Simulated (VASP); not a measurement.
# Al16GeN15 (a cell with a defect) in VASP: settings compared, part 3 of 3

VASP 6.6.1. Earlier steps stand in the parts before.

## 4. Single point, r2SCAN, collinear spin

Input file POSCAR:

```
Al16GeN15
1.0
    6.2595139128      0.0000000578      0.0000000000
   -3.1297570064      5.4208980350      0.0000000000
    0.0000000000      0.0000000000     10.0348065929
Al N Ge
16 15 1
Direct
    0.3365974969      0.1641300680      0.2508872211
    0.1654214354      0.3351039628      0.4996379740
    0.3300501695      0.1704077432      0.7566114145
    0.1671075624      0.3329065836      1.0076988138
    0.3377561039      0.6707872859      0.2510672104
    0.1976745382      0.8596131266      0.5157978162
    0.3295551795      0.6598556623      0.7563798557
    0.1767633944      0.8373221349      0.9924227165
    0.8298035288      0.1629139375      0.2509801195
    0.6415500797      0.3033968960      0.5156702751
    0.8403897577      0.1706854962      0.7564860025
    0.6628289466      0.3235369761      0.9924838078
    0.8387342819      0.6620282557      0.1982992076
    0.6486042192      0.8519611228      0.5208869146
    0.8337435705      0.6667873591      0.7483720423
    0.6638208464      0.8362304949      0.9943100494
    0.3305795285      0.1705659367      0.4410899601
    0.1687351764      0.3319418493      0.1963459980
    0.3291880173      0.1709876124      0.9407716558
    0.1675620216      0.3323121789      0.6897602151
    0.3317729273      0.6746934330      0.4438784968
    0.1855237155      0.8385580052      0.1767993643
    0.3297908521      0.6596088213      0.9407371748
    0.1761770902      0.8369102707      0.7024272392
    0.8257793510      0.1684882409      0.4437520351
    0.6621257815      0.3154032747      0.1768674652
    0.8402059283      0.1701574900      0.9408742846
    0.6636194745      0.3241888841      0.7024194396
    0.6653190574      0.8352986270      0.1810346160
    0.8330607386      0.6671099556      0.9428432072
    0.6640334863      0.8361281826      0.7043379302
    0.8317062490      0.6696643654      0.4199801895
```

Input file INCAR.step1:

```
SYSTEM = Al16GeN15
PREC = Accurate
ENCUT = 520
ISMEAR = -1
SIGMA = 0.01
LREAL = Auto
LASPH = .True.
NELM = 150
ISPIN = 2
MAGMOM = 0 0 0 0 0 0.01 0 0 0 0.01 0 0 0 0.03 0 0 0 0 0 0 0.09 0 0 0.01 0.09 0 0 0.01 0.04 0 0 0.19
NUPDOWN = 1.0
NBANDS = 94
GGA = PE
ALGO = Normal
EDIFF = 1E-4
LWAVE = .True.
LCHARG = .False.
```

Input file INCAR.step2:

```
SYSTEM = Al16GeN15
PREC = Accurate
ENCUT = 520
EDIFF = 1E-6
ISMEAR = -1
SIGMA = 0.01
LREAL = Auto
LASPH = .True.
NELM = 150
ALGO = Normal
ISIF = 2
LWAVE = .False.
LCHARG = .False.
ISPIN = 2
MAGMOM = 0 0 0 0 0 0.01 0 0 0 0.01 0 0 0 0.03 0 0 0 0 0 0 0.09 0 0 0.01 0.09 0 0 0.01 0.04 0 0 0.19
LORBIT = 11
NUPDOWN = 1.0
METAGGA = R2SCAN
LMIXTAU = .True.
NBANDS = 94
ISTART = 1
```

Input file KPOINTS:

```
Automatic mesh
0
Gamma
  1 1 1
  0.25 0.25 0.25
```

Potentials or basis: VASP PAW PBE potentials, release 64 (Al, N, Ge_d).

Command:

```
$ cat potpaw_PBE.64/Al/POTCAR potpaw_PBE.64/N/POTCAR potpaw_PBE.64/Ge_d/POTCAR > POTCAR
$ cp INCAR.step1 INCAR
$ mpirun -np 1 vasp_std > vasp.out
$ cp INCAR.step2 INCAR
$ mpirun -np 1 vasp_std > vasp.out
```

OUTCAR:

```text
SYSTEM = Al16GeN15
   PREC = Accurate
   ENCUT = 520
   EDIFF = 1E-6
   ISMEAR = -1
   LREAL = Auto
   LASPH = .True.
   NELM = 150
   ISIF = 2
   ISPIN = 2
   LORBIT = 11
   NUPDOWN = 1.0
   METAGGA = R2SCAN
   ISTART = 1

 ion  position               nearest neighbor table
   1  0.337  0.164  0.251-  18 1.90  17 1.91  26 1.92  22 1.92   4 3.05   9 3.09   5 3.09   2 3.11
                             6 3.13  10 3.13  12 3.14   8 3.14   5 3.17   9 3.17  13 3.17  13 3.17
   2  0.165  0.335  0.500-  17 1.88  20 1.91  21 1.92  25 1.92   6 3.09   5 3.09   9 3.09  10 3.09
                             1 3.11   7 3.12  11 3.12   3 3.14  14 3.14  14 3.14  10 3.19   6 3.19
   3  0.330  0.170  0.757-  19 1.85  20 1.88  24 1.89  28 1.89   6 2.95  10 2.95  12 2.98   8 2.98
                             7 3.07  11 3.07   4 3.08  15 3.13  15 3.13   2 3.14  11 3.19   7 3.19
   4  0.167  0.333  0.008-  19 1.88  18 1.89  23 1.89  27 1.89   9 3.05   1 3.05   5 3.05   3 3.08
                            11 3.08   7 3.08  12 3.13   8 3.13  16 3.13  16 3.13  12 3.14   8 3.14
   5  0.338  0.671  0.251-  22 1.89  29 1.91  18 1.92  21 1.94   4 3.05   9 3.08   2 3.09   1 3.09
                            16 3.12  13 3.14   8 3.14   1 3.17   9 3.18  14 3.19   6 3.20  13 3.21
   6  0.198  0.860  0.516-  17 1.85  24 1.88  21 1.88  32 2.21  10 2.78  14 2.85   3 2.95   7 3.02
                            15 3.06   2 3.09   1 3.13   2 3.19   5 3.20
   7  0.330  0.660  0.756-  23 1.85  24 1.87  31 1.89  20 1.90  14 2.94   8 2.97  16 3.00   6 3.02
                            11 3.06   3 3.07   4 3.08   2 3.12  15 3.13  15 3.14   3 3.19  11 3.20
   8  0.177  0.837  0.992-  22 1.85  23 1.87  19 1.88  30 1.93  13 2.76   7 2.97   3 2.98  12 3.04
                            16 3.05  15 3.07   4 3.13   4 3.14   1 3.14   5 3.14  16 3.21  12 3.22
   9  0.830  0.163  0.251-  26 1.89  29 1.91  18 1.92  25 1.94   4 3.05   5 3.08   2 3.09   1 3.09
                            16 3.13  13 3.14  12 3.14   1 3.17   5 3.18  14 3.19  10 3.20  13 3.21
  10  0.642  0.303  0.516-  17 1.85  28 1.88  25 1.88  32 2.21   6 2.78  14 2.85   3 2.95  11 3.02
                            15 3.06   2 3.09   1 3.13   2 3.19   9 3.20
  11  0.840  0.171  0.756-  27 1.85  28 1.87  31 1.89  20 1.90  14 2.94  12 2.97  16 3.00  10 3.02
                             7 3.06   3 3.07   4 3.08   2 3.12  15 3.13  15 3.13   3 3.19   7 3.20
  12  0.663  0.324  0.992-  26 1.85  27 1.87  19 1.88  30 1.93  13 2.76  11 2.97   3 2.98   8 3.04
[... 1275 lines left out ...]

  FORCE on cell =-STRESS in cart. coord.  units (eV):
  Direction    XX          YY          ZZ          XY          YZ          ZX
  --------------------------------------------------------------------------------------
  -------------------------------------------------------------------------------------
  Total        8.2510620      8.2281454     22.1653453     -0.0157906      0.5408757     -0.9502399
  in kB       38.8239374     38.7161073    104.2951773     -0.0743001      2.5449966     -4.4711888
  external PRESSURE =      60.6117407 kB  Pullay stress =       0.0000000 kB

 VOLUME and BASIS-vectors are now :
 -----------------------------------------------------------------------------
  energy-cutoff  :      520.00
  volume of cell :      340.50
      direct lattice vectors                 reciprocal lattice vectors
     6.259513913  0.000000058  0.000000000     0.159756813  0.092235641  0.000000000
    -3.129757006  5.420898035  0.000000000    -0.000000002  0.184471279  0.000000000
     0.000000000  0.000000000 10.034806593     0.000000000  0.000000000  0.099653141

 POSITION                                       TOTAL-FORCE (eV/Angst)
 -----------------------------------------------------------------------------------
      1.59325      0.88973      2.51760         0.117357     -0.071111     -0.259934
     -0.01334      1.81656      5.01377        -0.411951      0.229527     -0.019259
      1.53262      0.92376      7.59245         0.132094     -0.072283      0.094818
      0.00410      1.80465      0.07726        -0.100684      0.061132     -0.016691
      0.01479      3.63627      2.51941         0.109778     -0.058097      0.092520
     -1.45303      4.65988      5.17593         0.114410     -0.320866      0.011033
[... 24 lines left out ...]
      1.53965      4.53257      7.06789        -0.229164      0.139722      0.076158
      3.11019      3.63018      4.21442        -0.107877      0.047613      0.201744
 -----------------------------------------------------------------------------------
    total drift:                                0.005732      0.003782      0.007976

  FREE ENERGIE OF THE ION-ELECTRON SYSTEM (eV)
  ---------------------------------------------------
  free  energy   TOTEN  =      -305.6912945454 eV

  energy  without entropy=     -305.6912945454  energy(sigma->0) =     -305.69129455

 total charge

# of ion       s       p       d       tot
------------------------------------------
    1        0.364   0.423   0.000   0.787
    2        0.366   0.424   0.000   0.790
    3        0.379   0.463   0.000   0.842
    4        0.372   0.444   0.000   0.816
    5        0.365   0.423   0.000   0.788
    6        0.410   0.493   0.000   0.903
[... 24 lines left out ...]
   31        1.242   2.668   0.000   3.909
   32        1.209   1.787  10.003  12.999
--------------------------------------------------
tot         25.902  48.811  10.003  84.716

 magnetization (x)

# of ion       s       p       d       tot
------------------------------------------
    1       -0.000  -0.000   0.000  -0.000
    2       -0.000  -0.001   0.000  -0.001
    3        0.000   0.000   0.000   0.000
    4       -0.000  -0.000   0.000  -0.000
    5       -0.000  -0.001   0.000  -0.001
    6        0.005   0.021   0.000   0.026
[... 24 lines left out ...]
   31       -0.000   0.002   0.000   0.002
   32        0.005   0.316   0.009   0.330
--------------------------------------------------
tot          0.042   0.593   0.009   0.644
```

It took 28 min on 1 thread of Intel Xeon Platinum 8488C (Sapphire Rapids), shared host; peak memory 0.81 GiB.

Results:

```
Free energy                                           : -305.6913 eV
Pressure                                              : 6.1 GPa
Largest force                                         : 0.472 eV/Å
Net moment                                            : 1.00 μB per cell
Site moments                                          : Al -0.00, +0.00, +0.03, +0.04 (each value once); N +0.03, -0.00, +0.00, +0.07, +0.01, +0.04 (each value once); Ge +0.33 μB
Valence electrons inside the program's atomic spheres : Al 0.79, 0.84, 0.82, 0.90, 0.85, 0.89, 0.78, 0.83 (each value once); N 3.91, 3.87, 3.92, 3.89, 3.86, 3.90 (each value once); Ge 13.00
```

Forces on the atoms (eV/Å):
```
Al   0.117 -0.071 -0.260
Al  -0.412  0.230 -0.019
Al   0.132 -0.072  0.095
Al  -0.101  0.061 -0.017
Al   0.110 -0.058  0.093
Al   0.114 -0.321  0.011
Al   0.172 -0.025  0.016
Al  -0.114  0.092  0.080
Al   0.107 -0.068  0.095
Al   0.333  0.061  0.017
Al   0.098 -0.148  0.016
Al  -0.136  0.056  0.082
Al   0.123 -0.067  0.140
Al   0.045 -0.037 -0.404
Al   0.100 -0.069  0.063
Al  -0.134  0.071  0.067
N    0.256 -0.155  0.175
N   -0.145  0.077 -0.073
N    0.190 -0.109 -0.108
N   -0.133  0.101  0.028
N    0.144 -0.023  0.074
N   -0.279  0.092  0.034
N    0.190 -0.027 -0.033
N   -0.236  0.152 -0.116
N    0.091 -0.085  0.081
N   -0.214  0.178  0.029
N    0.134 -0.136 -0.047
N   -0.265  0.140 -0.126
N   -0.191  0.106 -0.287
N    0.241 -0.132  0.017
N   -0.229  0.140  0.076
Ge  -0.108  0.048  0.202
```

Caveat: the k points lie up to 1.16 Å⁻¹ apart; the PAW data sets were made with another functional, which shifts forces and pressure a little; the total moment is fixed, so each spin has its own Fermi level.

## 5. Single point, r2SCAN, collinear spin

Input file POSCAR:

```
Al16GeN15
1.0
    6.2595139128      0.0000000578      0.0000000000
   -3.1297570064      5.4208980350      0.0000000000
    0.0000000000      0.0000000000     10.0348065929
Al N Ge
16 15 1
Direct
    0.3337642467      0.1638082990      0.2520902712
    0.1664767936      0.3339137501      0.5005652741
    0.3305119121      0.1699033013      0.7549269742
    0.1666394031      0.3322034108      1.0064670129
    0.3351141506      0.6665917573      0.2519667262
    0.2003597089      0.8590677515      0.5146860862
    0.3302173481      0.6585777872      0.7540870312
    0.1821499136      0.8396818706      0.9927735668
    0.8319121851      0.1637041436      0.2517012513
    0.6429225605      0.3014726533      0.5135778533
    0.8411611197      0.1690783755      0.7538778633
    0.6583471059      0.3152432606      0.9924070739
    0.8337287085      0.6608970694      0.1765074604
    0.6480554370      0.8525309039      0.5168069294
    0.8348827787      0.6652819182      0.7544120420
    0.6601483979      0.8386992850      0.9939204821
    0.3316234202      0.1700672999      0.4411951858
    0.1677967748      0.3308659657      0.1950846861
    0.3285816767      0.1695384485      0.9400892119
    0.1682518784      0.3314307409      0.6895908687
    0.3319097768      0.6720145051      0.4436973526
    0.1811258245      0.8356151165      0.1807072881
    0.3300305146      0.6601804609      0.9395008702
    0.1729447586      0.8344810433      0.7009943045
    0.8284697712      0.1682979798      0.4434839751
    0.6601633839      0.3142998149      0.1798013011
    0.8388453060      0.1687164769      0.9392982303
    0.6664598019      0.3277513045      0.7004036399
    0.6640493078      0.8348847889      0.1831620807
    0.8321811322      0.6656466170      0.9516025020
    0.6675067969      0.8314577121      0.7002123314
    0.8356217930      0.6682867958      0.4101638338
```

Input file INCAR.step1:

```
  PREC = Accurate
  ENCUT = 520
  ISMEAR = -1
  SIGMA = 0.01
  LREAL = Auto
  LASPH = True
  NELM = 150
  ISPIN = 2
  MAGMOM = 0 0 0 0 0 0.01 0 0 0 0.01 0 0 0.01 0.04 0 0 -0.01 0 0 0 0.1 0.1 0.01 0.03 0.09 0.08 0.01 0.04 0.1 0 0.04 0.39
  NUPDOWN = 2.0
  NELECT = 136.0
  NBANDS = 94
  GGA = PE
  ALGO = Normal
  EDIFF = 1E-4
  LWAVE = True
  LCHARG = False
```

Input file INCAR.step2:

```
  PREC = Accurate
  ENCUT = 520
  EDIFF = 1E-6
  ISMEAR = -1
  SIGMA = 0.01
  LREAL = Auto
  LASPH = True
  NELM = 150
  ALGO = Normal
  ISIF = 2
  LWAVE = False
  LCHARG = False
  ISPIN = 2
  MAGMOM = 0 0 0 0 0 0.01 0 0 0 0.01 0 0 0.01 0.04 0 0 -0.01 0 0 0 0.1 0.1 0.01 0.03 0.09 0.08 0.01 0.04 0.1 0 0.04 0.39
  LORBIT = 11
  NUPDOWN = 2.0
  METAGGA = R2SCAN
  LMIXTAU = True
  NELECT = 136.0
  NBANDS = 94
  ISTART = 1
```

KPOINTS is that of step 4.

Potentials or basis: VASP PAW PBE potentials, release 64 (Al, N, Ge_d).

Command:

```
$ cat potpaw_PBE.64/Al/POTCAR potpaw_PBE.64/N/POTCAR potpaw_PBE.64/Ge_d/POTCAR > POTCAR
$ cp INCAR.step1 INCAR
$ mpirun -np 1 vasp_std > vasp.out
$ cp INCAR.step2 INCAR
$ mpirun -np 1 vasp_std > vasp.out
```

OUTCAR:

```text
PREC = Accurate
   ENCUT = 520
   EDIFF = 1E-6
   ISMEAR = -1
   LREAL = Auto
   LASPH = True
   NELM = 150
   ISIF = 2
   ISPIN = 2
   LORBIT = 11
   NUPDOWN = 2.0
   METAGGA = R2SCAN
   NELECT = 136.0
   ISTART = 1

 ion  position               nearest neighbor table
   1  0.334  0.164  0.252-  18 1.89  17 1.90  26 1.91  22 1.92   4 3.06   2 3.09   6 3.11  10 3.12
                             5 3.12   9 3.12   8 3.14   9 3.14   5 3.14  12 3.15  13 3.21  13 3.23
   2  0.166  0.334  0.501-  17 1.88  20 1.90  21 1.92  25 1.92   5 3.08   9 3.09   6 3.09  10 3.09
                             1 3.09   7 3.09  11 3.09   3 3.11  14 3.14  14 3.14  10 3.18   6 3.19
   3  0.331  0.170  0.755-  19 1.86  20 1.87  24 1.90  28 1.90   6 2.95  10 2.96  12 2.98   8 2.99
                             7 3.06  11 3.06   4 3.08   2 3.11  15 3.13  15 3.13  11 3.20   7 3.20
   4  0.167  0.332  0.006-  19 1.88  18 1.89  27 1.90  23 1.90   9 3.06   5 3.06   1 3.06   3 3.08
                            11 3.09   7 3.09   8 3.13  16 3.13  16 3.13  12 3.13  12 3.14   8 3.14
   5  0.335  0.667  0.252-  22 1.89  18 1.91  29 1.91  21 1.92   4 3.06   2 3.08   9 3.11   1 3.12
                            16 3.13   1 3.14   8 3.15   9 3.15  14 3.16   6 3.18  13 3.21  13 3.23
   6  0.200  0.859  0.515-  17 1.85  21 1.88  24 1.88  32 2.24  10 2.77  14 2.82   3 2.95   7 3.00
                             2 3.09   1 3.11  15 3.12   5 3.18   2 3.19
   7  0.330  0.659  0.754-  23 1.86  24 1.88  20 1.89  31 1.91  14 2.95   8 2.99  16 3.00   6 3.00
                             3 3.06  11 3.06   4 3.09   2 3.09  15 3.12  15 3.14  11 3.20   3 3.20
   8  0.182  0.840  0.993-  23 1.86  19 1.87  22 1.89  30 1.94  13 2.64  12 2.98   3 2.99   7 2.99
                            16 3.00  15 3.04   4 3.13   4 3.14   1 3.14   5 3.15  16 3.26  12 3.28
   9  0.832  0.164  0.252-  26 1.89  18 1.91  29 1.91  25 1.92   4 3.06   2 3.09   5 3.11   1 3.12
                            16 3.13   1 3.14  12 3.14   5 3.15  14 3.15  10 3.17  13 3.20  13 3.24
  10  0.643  0.301  0.514-  17 1.84  25 1.87  28 1.88  32 2.24   6 2.77  14 2.83   3 2.96  11 3.01
                             2 3.09   1 3.12  15 3.12   9 3.17   2 3.18
  11  0.841  0.169  0.754-  27 1.86  28 1.89  20 1.89  31 1.91  14 2.94  12 2.99  16 3.00  10 3.01
                             3 3.06   7 3.06   4 3.09   2 3.09  15 3.13  15 3.13   7 3.20   3 3.20
  12  0.658  0.315  0.992-  27 1.85  19 1.87  26 1.88  30 1.94  13 2.63   3 2.98   8 2.98  11 2.99
                            16 2.99  15 3.05   4 3.13   4 3.14   9 3.14   1 3.15  16 3.27   8 3.28
  13  0.834  0.661  0.177-  29 1.86  26 1.88  22 1.88  30 2.26  32 2.35  12 2.63   8 2.64  16 2.64
[... 1274 lines left out ...]
  FORCE on cell =-STRESS in cart. coord.  units (eV):
  Direction    XX          YY          ZZ          XY          YZ          ZX
  --------------------------------------------------------------------------------------
  -------------------------------------------------------------------------------------
  Total       -1.0861034     -1.3499653      3.9347260     -0.1762799      0.3710594      0.1076393
  in kB       -5.1104709     -6.3520269     18.5141690     -0.8294546      1.7459557      0.5064779
  external PRESSURE =       2.3505571 kB  Pullay stress =       0.0000000 kB

 VOLUME and BASIS-vectors are now :
 -----------------------------------------------------------------------------
  energy-cutoff  :      520.00
  volume of cell :      340.50
      direct lattice vectors                 reciprocal lattice vectors
     6.259513913  0.000000058  0.000000000     0.159756813  0.092235641  0.000000000
    -3.129757006  5.420898035  0.000000000    -0.000000002  0.184471279  0.000000000
     0.000000000  0.000000000 10.034806593     0.000000000  0.000000000  0.099653141

 POSITION                                       TOTAL-FORCE (eV/Angst)
 -----------------------------------------------------------------------------------
      1.57652      0.88799      2.52968         0.114153     -0.091117     -0.289159
     -0.00301      1.81011      5.02308        -0.431361      0.256720      0.007963
      1.53709      0.92103      7.57555         0.106695     -0.043006      0.114787
      0.00337      1.80084      0.06490        -0.119076      0.070788     -0.031548
      0.01138      3.61353      2.52844         0.097811     -0.023861      0.098988
     -1.43452      4.65692      5.16478         0.219329     -0.368457      0.048294
[... 24 lines left out ...]
      1.57601      4.50725      7.02650        -0.228123      0.171300      0.097584
      3.13901      3.62271      4.11591        -0.292574      0.128719      0.310579
 -----------------------------------------------------------------------------------
    total drift:                               -0.015331      0.012835      0.042687

  FREE ENERGIE OF THE ION-ELECTRON SYSTEM (eV)
  ---------------------------------------------------
  free  energy   TOTEN  =      -313.6272570359 eV

  energy  without entropy=     -313.6272570359  energy(sigma->0) =     -313.62725704

 total charge

# of ion       s       p       d       tot
------------------------------------------
    1        0.362   0.422   0.000   0.783
    2        0.364   0.424   0.000   0.788
    3        0.375   0.453   0.000   0.828
    4        0.367   0.436   0.000   0.803
    5        0.362   0.421   0.000   0.782
    6        0.406   0.485   0.000   0.892
[... 24 lines left out ...]
   31        1.240   2.643   0.000   3.882
   32        1.216   1.563  10.010  12.789
--------------------------------------------------
tot         25.847  48.325  10.010  84.183

 magnetization (x)

# of ion       s       p       d       tot
------------------------------------------
    1       -0.001  -0.001   0.000  -0.002
    2       -0.000  -0.001   0.000  -0.001
    3        0.000   0.001   0.000   0.001
    4       -0.000  -0.000   0.000  -0.000
    5       -0.001  -0.002   0.000  -0.003
    6        0.004   0.023   0.000   0.027
[... 24 lines left out ...]
   31        0.002   0.030   0.000   0.033
   32        0.022   0.601   0.009   0.633
--------------------------------------------------
tot          0.081   1.192   0.009   1.282
```

It took 29 min on 1 thread of Intel Xeon Platinum 8488C (Sapphire Rapids), shared host; peak memory 0.82 GiB.

Results:

```yaml
Free_energy: -313.6273 eV
Largest_force: 0.502 eV/Å
Net_moment: 2.00 μB per cell
Site_moments: Al -0.00, +0.00, +0.03, +0.01, +0.04 (each value once); N +0.03, -0.00, +0.01, +0.07, +0.08, +0.09 (each value once); Ge +0.63 μB
Valence_electrons_inside_the_program's_atomic_spheres: Al 0.78, 0.79, 0.83, 0.80, 0.89, 0.82, 0.88, 0.77 (each value once); N 3.90, 3.87, 3.91, 3.89, 3.86, 3.88, 3.85 (each value once); Ge 12.79
```

Forces in eV/Å, atoms in the order of the input:
```
Al   0.114 -0.091 -0.289
Al  -0.431  0.257  0.008
Al   0.107 -0.043  0.115
Al  -0.119  0.071 -0.032
Al   0.098 -0.024  0.099
Al   0.219 -0.368  0.048
Al   0.182 -0.054  0.034
Al  -0.148  0.038  0.100
Al   0.088 -0.075  0.106
Al   0.411  0.021  0.087
Al   0.110 -0.118  0.035
Al  -0.119  0.121  0.072
Al   0.185 -0.056 -0.053
Al   0.119 -0.098 -0.441
Al   0.084 -0.065  0.042
Al  -0.121  0.069  0.042
N    0.206 -0.140  0.189
N   -0.136  0.068 -0.039
N    0.226 -0.127 -0.096
N   -0.134  0.087  0.011
N    0.124 -0.005  0.042
N   -0.290  0.098 -0.030
N    0.187 -0.044  0.010
N   -0.244  0.106 -0.178
N    0.071 -0.082  0.022
N   -0.171  0.248  0.021
N    0.140 -0.158 -0.003
N   -0.252  0.116 -0.176
N   -0.212  0.074 -0.190
N    0.228 -0.126  0.037
N   -0.228  0.171  0.098
Ge  -0.293  0.129  0.311
```

Caveat: the k points lie up to 1.16 Å⁻¹ apart; the cell carries a net charge on a neutralising background, which shifts energy and pressure; the cell is charged against a uniform background, so pressure and absolute levels hang on convention; the PAW data sets were made with another functional, which shifts forces and pressure a little; the total moment is fixed, so each spin has its own Fermi level.
